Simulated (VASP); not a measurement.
# Ti2SiB (P6_3/mmc) in VASP: single point with PBEsol

Aim: the single point of Ti2SiB with PBEsol.

All numbers are computed with VASP 6.6.1; they aren't measurements. Logs are shortened: lines on timing, memory, paths and dates and some standing lists are left out, and cuts for length are marked.

**1. The cell of the first run**

Symmetry: P6_3/mmc, No. 194, hexagonal system. The conventional cell has a = 3.030 Å, b = 3.030 Å, c = 13.601 Å, α = 90.00°, β = 90.00°, γ = 120.00°. Within 2.9 Å of Ti (site symmetry 3m) lie 3 B at 2.08 Å and 3 Ti at 2.86 Å and 3 Si at 2.86 Å. Within 3.9 Å of Si (site symmetry -6m2) lie 6 Ti at 2.86 Å and 6 Si at 3.03 Å and 6 B at 3.82 Å. B (site symmetry -3m) has 6 Ti at 2.08 Å within 2.8 Å.

**2. Single point, PBEsol**

Input file INCAR:

```
ALGO = Normal ; EDIFF = 1E-6
ENCUT = 520 ; GGA = PS
ISIF = 2 ; ISMEAR = 0
LASPH = T ; LCHARG = F
LREAL = F ; LWAVE = F
NBANDS = 41 ; NELM = 80
PREC = Accurate ; SIGMA = 0.1
```

Input file KPOINTS:

```
k-points
0
Gamma
  6 6 2
```

Input file POSCAR:

```
Ti2SiB
1.0
    3.0300292245      0.0000000000      0.0000000000
   -1.5150146122      2.6240822827      0.0000000000
    0.0000000000      0.0000000000     13.6011278989
Ti Si B
4 2 2
Direct
    0.3333333333      0.6666666667      0.0832777549
    0.6666666667      0.3333333333      0.5832777549
    0.6666666667      0.3333333333      0.9167222451
    0.3333333333      0.6666666667      0.4167222451
    0.3333333333      0.6666666667      0.7500000000
    0.6666666667      0.3333333333      0.2500000000
    0.0000000000      0.0000000000      0.0000000000
    0.0000000000      0.0000000000      0.5000000000
```

Potentials or basis: VASP PAW PBE potentials, release 64 (Ti_sv, Si, B).

On the command line:

```sh
cat potpaw_PBE.64/Ti_sv/POTCAR potpaw_PBE.64/Si/POTCAR potpaw_PBE.64/B/POTCAR > POTCAR
mpirun -np 1 vasp_std > vasp.out
```

OUTCAR:

```text
EDIFF = 1E-6
   ENCUT = 520
   GGA = PS
   ISIF = 2
   ISMEAR = 0
   LASPH = T
   LREAL = F
   NELM = 80
   PREC = Accurate

 ion  position               nearest neighbor table
   1  0.333  0.667  0.083-   7 2.08   7 2.08   7 2.08   3 2.86   3 2.86   3 2.86   6 2.86   6 2.86
                             6 2.86
   2  0.667  0.333  0.583-   8 2.08   8 2.08   8 2.08   4 2.86   4 2.86   4 2.86   5 2.86   5 2.86
                             5 2.86
   3  0.667  0.333  0.917-   7 2.08   7 2.08   7 2.08   1 2.86   1 2.86   1 2.86   5 2.86   5 2.86
                             5 2.86
   4  0.333  0.667  0.417-   8 2.08   8 2.08   8 2.08   2 2.86   2 2.86   2 2.86   6 2.86   6 2.86
                             6 2.86
   5  0.333  0.667  0.750-   2 2.86   3 2.86   2 2.86   3 2.86   2 2.86   3 2.86
   6  0.667  0.333  0.250-   1 2.86   4 2.86   1 2.86   4 2.86   1 2.86   4 2.86
   7  0.000  0.000  0.000-   1 2.08   3 2.08   3 2.08   1 2.08   3 2.08   1 2.08
   8  0.000  0.000  0.500-   2 2.08   4 2.08   2 2.08   4 2.08   2 2.08   4 2.08

  LATTYP: Found a hexagonal cell.
 ALAT       =     3.0300292245
 C/A-ratio  =     4.4887777943

  Lattice vectors:

 A1 = (   3.0300292245,   0.0000000000,   0.0000000000)
 A2 = (  -1.5150146122,   2.6240822827,   0.0000000000)
 A3 = (   0.0000000000,   0.0000000000,  13.6011278989)

Analysis of symmetry for initial positions (statically):
=====================================================================
 Subroutine PRICEL returns:
 Original cell was already a primitive cell.

 Routine SETGRP: Setting up the symmetry group for a
 hexagonal supercell.

 Subroutine GETGRP returns: Found 24 space group operations
 (whereof 12 operations were pure point group operations)
 out of a pool of 24 trial point group operations.

The static configuration has the point symmetry D_3d.
 The point group associated with its full space group is D_6h.

Analysis of symmetry for dynamics (positions and initial velocities):
=====================================================================
 Subroutine PRICEL returns:
 Original cell was already a primitive cell.

 Routine SETGRP: Setting up the symmetry group for a
 hexagonal supercell.

 Subroutine GETGRP returns: Found 24 space group operations
 (whereof 12 operations were pure point group operations)
 out of a pool of 24 trial point group operations.

The dynamic configuration has the point symmetry D_3d.
 The point group associated with its full space group is D_6h.

 Subroutine INISYM returns: Found 24 space group operations
 (whereof 12 operations are pure point group operations),
 and found     1 'primitive' translations

----------------------------------------------------------------------------------------

                                     Primitive cell

  volume of cell :     108.1432

  direct lattice vectors                    reciprocal lattice vectors
     3.030029224  0.000000000  0.000000000     0.330029820  0.190542805  0.000000000
    -1.515014612  2.624082283  0.000000000     0.000000000  0.381085611  0.000000000
     0.000000000  0.000000000 13.601127899     0.000000000  0.000000000  0.073523314

  length of vectors
     3.030029224  3.030029225 13.601127899     0.381085611  0.381085611  0.073523314

  position of ions in fractional coordinates (direct lattice)
     0.333333333  0.666666667  0.083277755
     0.666666667  0.333333333  0.583277755
     0.666666667  0.333333333  0.916722245
     0.333333333  0.666666667  0.416722245
     0.333333333  0.666666667  0.750000000
     0.666666667  0.333333333  0.250000000
     0.000000000  0.000000000  0.000000000
     0.000000000  0.000000000  0.500000000

  ion indices of the primitive-cell ions
   primitive index   ion index
                 1           1
                 2           2
                 3           3
                 4           4
                 5           5
                 6           6
                 7           7
                 8           8

----------------------------------------------------------------------------------------

 KPOINTS: k-points

Automatic generation of k-mesh.
 Grid dimensions read from file:
 generate k-points for:    6    6    2

 Generating k-lattice:

  Cartesian coordinates                     Fractional coordinates (reciprocal lattice)
     0.055004970  0.031757134  0.000000000     0.166666667  0.000000000  0.000000000
     0.000000000  0.063514268  0.000000000     0.000000000  0.166666667  0.000000000
     0.000000000  0.000000000  0.036761657     0.000000000  0.000000000  0.500000000

  Length of vectors
     0.063514268  0.063514268  0.036761657

  Shift w.r.t. Gamma in fractional coordinates (k-lattice)
     0.000000000  0.000000000  0.000000000

 Subroutine IBZKPT returns following result:
 ===========================================

 Found     14 irreducible k-points:

 Following reciprocal coordinates:
            Coordinates               Weight
  0.000000  0.000000  0.000000      1.000000
  0.166667 -0.000000  0.000000      6.000000
  0.333333  0.000000  0.000000      6.000000
  0.500000 -0.000000  0.000000      3.000000
  0.166667  0.166667  0.000000      6.000000
  0.333333  0.166667  0.000000     12.000000
  0.333333  0.333333  0.000000      2.000000
  0.000000  0.000000  0.500000      1.000000
  0.166667 -0.000000  0.500000      6.000000
  0.333333  0.000000  0.500000      6.000000
  0.500000 -0.000000  0.500000      3.000000
  0.166667  0.166667  0.500000      6.000000
  0.333333  0.166667  0.500000     12.000000
  0.333333  0.333333  0.500000      2.000000
   k-points           NKPTS =     14   k-points in BZ     NKDIM =     14   number of bands    NBANDS=     41
   number of dos      NEDOS =    301   number of ions     NIONS =      8
   total plane-waves  NPLWV =  62208
   dimension x,y,z NGX =    24 NGY =   24 NGZ =  108
   dimension x,y,z NGXF=    48 NGYF=   48 NGZF=  216
   ions per type =               4   2   2
   NGX,Y,Z   is equivalent  to a cutoff of  13.17, 13.17, 13.20 a.u.
   NGXF,Y,Z  is equivalent  to a cutoff of  26.34, 26.34, 26.40 a.u.
 SYSTEM =  unknown system
   PREC   = accura    normal or accurate (medium, high low for compatibility)
   ISTART =      0    job   : 0-new  1-cont  2-samecut
   ICHARG =      2    charge: 1-file 2-atom 10-const
   ISPIN  =      1    spin polarized calculation?
   LNONCOLLINEAR =      F non collinear calculations
   LSORBIT =      F    spin-orbit coupling
   LASPH  =      T    aspherical Exc in radial PAW
   ENCUT  =  520.0 eV  38.22 Ry    6.18 a.u.   5.63  5.63 25.29*2*pi/ulx,y,z
   NELM   =     80;   NELMIN=  2; NELMDL= -5     # of ELM steps
   EDIFF  = 0.1E-05   stopping-criterion for ELM
   LREAL  =      F    real-space projection
   EDIFFG = 0.1E-04   stopping-criterion for IOM
   NSW    =      0    number of steps for IOM
   IBRION =     -1    ionic relax: 0-MD 1-quasi-New 2-CG
   NFREE  =      0    steps in history (QN), initial steepest desc. (CG)
   ISIF   =      2    stress and relaxation
   ISYM   =      2    0-nonsym 1-usesym 2-fastsym
   POTIM  = 0.5000    time-step for ionic-motion
   TEBEG  =    0.0;   TEEND  =   0.0 temperature during run
   PSTRESS=    0.0 pullay stress
   NELECT =      62.0000    total number of electrons
   NUPDOWN=      -1.0000    fix difference up-down
   EMIN   =  10.00;   EMAX   =-10.00  energy-range for DOS
   EFERMI =   0.00;   METHOD = LEGACY
   ISMEAR =     0;   SIGMA  =   0.10  broadening in eV -4-tet -1-fermi 0-gaus
   EFERMI_NEDOS =   21; number of points for ismear=-14 and -15
   IALGO  =     38    algorithm
   IMIX   =      4    mixing-type and parameters
     AMIX     =   0.40;   BMIX     =  1.00
     AMIX_MAG =   1.60;   BMIX_MAG =  1.00
  volume/ion in A,a.u.               =      13.52        91.22
  Fermi-wavevector in a.u.,A,eV,Ry     =   1.360000  2.570028 25.165346  1.849601
  Thomas-Fermi vector in A             =   2.486700
   LORBIT       =      0    0 simple, 1 ext, 2 COOP (PROOUT), +10 PAW based schemes
   GGA     = PS    functional components
   LHFCALC =     F    Hartree Fock is set to
   AEXX    =    0.0000 exact exchange contribution
   IVDW    =     0    specifies the selected vdW correction
   LEPSILON=     F    determine dielectric tensor
   LRPA    =     F    only Hartree local field effects (RPA)
 non-spin polarized calculation
 Gauss-broadening in eV      SIGMA  =   0.10
  energy-cutoff  :      520.00
  volume of cell :      108.14
 maximum number of plane-waves:      2946
 NGX is ok and might be reduce to    24
   NGX = 11   NGY = 11   NGZ = 51

 number of electron      62.0000008 magnetization

 Free energy of the ion-electron system (eV)
  ---------------------------------------------------
  ext. energy  EPLUGINS =         0.00000000
  ---------------------------------------------------
  free energy    TOTEN  =       -62.29178033 eV

  energy without entropy =      -62.27881751  energy(sigma->0) =      -62.28529892

 E-fermi :   8.3252     XC(G=0): -11.6917

 val. band max:        8.3171367351   @ k =   0.1667   0.1667   0.0000
 cond. band min:       8.3922503370   @ k =   0.3333   0.1667   0.0000
 fundamental gap:      0.0751136019
 Fermi energy:         8.3252276764

 k-point     1 :       0.0000    0.0000    0.0000
  band No.  band energies     occupation
      1     -47.6485      2.00000
      2     -47.6484      2.00000
      3     -47.5652      2.00000
      4     -47.5651      2.00000
      5     -24.2946      2.00000
      6     -24.2914      2.00000
[... 33 lines left out ...]
     40      11.3028      0.00000
     41      11.3911      0.00000

 k-point     2 :       0.1667   -0.0000    0.0000
  band No.  band energies     occupation
      1     -47.6299      2.00000
      2     -47.6298      2.00000
      3     -47.5562      2.00000
      4     -47.5561      2.00000
      5     -24.2669      2.00000
      6     -24.2643      2.00000
[... 517 lines left out ...]
     40      11.3618      0.00000
     41      11.8733      0.00000

 k-point    14 :       0.3333    0.3333    0.5000
  band No.  band energies     occupation
      1     -47.5446      2.00000
      2     -47.5446      2.00000
      3     -47.5445      2.00000
      4     -47.5445      2.00000
      5     -24.1665      2.00000
      6     -24.1665      2.00000
[... 33 lines left out ...]
     40      10.9539      0.00000
     41      11.4541      0.00000

------------------------ aborting loop because EDIFF is reached ----------------------------------------

  FORCE on cell =-STRESS in cart. coord.  units (eV):
  Direction    XX          YY          ZZ          XY          YZ          ZX
  --------------------------------------------------------------------------------------
  -------------------------------------------------------------------------------------
  Total        7.5655274      7.5655274      0.8128296      0.0000000      0.0000000      0.0000000
  in kB      112.0858018    112.0858018     12.0423401      0.0000000      0.0000000      0.0000000
  external PRESSURE =      78.7379812 kB  Pullay stress =       0.0000000 kB

 VOLUME and BASIS-vectors are now :
 -----------------------------------------------------------------------------
  energy-cutoff  :      520.00
  volume of cell :      108.14
      direct lattice vectors                 reciprocal lattice vectors
     3.030029224  0.000000000  0.000000000     0.330029820  0.190542805  0.000000000
    -1.515014612  2.624082283  0.000000000     0.000000000  0.381085611  0.000000000
     0.000000000  0.000000000 13.601127899     0.000000000  0.000000000  0.073523314

 POSITION                                       TOTAL-FORCE (eV/Angst)
 -----------------------------------------------------------------------------------
     -0.00000      1.74939      1.13267        -0.000000      0.000000      2.709986
      1.51501      0.87469      7.93324         0.000000     -0.000000      2.709986
      1.51501      0.87469     12.46846         0.000000     -0.000000     -2.709986
     -0.00000      1.74939      5.66789        -0.000000      0.000000     -2.709986
     -0.00000      1.74939     10.20085        -0.000000     -0.000000     -0.000000
      1.51501      0.87469      3.40028        -0.000000     -0.000000     -0.000000
      0.00000      0.00000      0.00000        -0.000000     -0.000000     -0.000000
      0.00000      0.00000      6.80056        -0.000000     -0.000000     -0.000000
 -----------------------------------------------------------------------------------
    total drift:                                0.000000     -0.000000      0.000000

  FREE ENERGIE OF THE ION-ELECTRON SYSTEM (eV)
  ---------------------------------------------------
  free  energy   TOTEN  =       -62.2917803264 eV

  energy  without entropy=      -62.2788175095  energy(sigma->0) =      -62.28529892
```

Wall time 98 s (1 thread of Intel Xeon Platinum 8259CL at 2.50GHz (Skylake/Cascade Lake), shared host); peak memory 0.25 GiB.

Results:

* Free energy: -62.2918 eV
* Pressure: 7.9 GPa
* Largest force: 2.710 eV/Å
* Band gap on the k mesh: zero (bands 31 and 32 overlap by 2.33 eV)

Forces in eV/Å, atoms in the order of the input:
```
Ti   0.000  0.000  2.710
Ti   0.000  0.000  2.710
Ti   0.000  0.000 -2.710
Ti   0.000  0.000 -2.710
Si   0.000  0.000  0.000
Si   0.000  0.000  0.000
B    0.000  0.000  0.000
B    0.000  0.000  0.000
```

Levels at points of the mesh, in eV from the Fermi level:
```
           k point  band 29  band 30  band 31  band 32  band 33  band 34  band 35  band 36
(0.00, 0.00, 0.00)     0.68     0.88     1.06     1.06     1.09     1.09     1.98     1.98
(0.50, 0.00, 0.00)    -1.23    -1.22    -1.10    -1.03     1.51     1.91     2.27     2.69
(0.00, 0.00, 0.50)     0.78     0.78     1.07     1.07     1.07     1.07     2.04     2.04
(0.50, 0.00, 0.50)    -1.22    -1.22    -1.07    -1.07     1.87     1.87     2.19     2.19
```

Caveat: the k points lie up to 0.40 Å⁻¹ apart, too coarse for converged energies and pressures of a metal; the PAW data sets were made with another functional, which shifts forces and pressure a little.
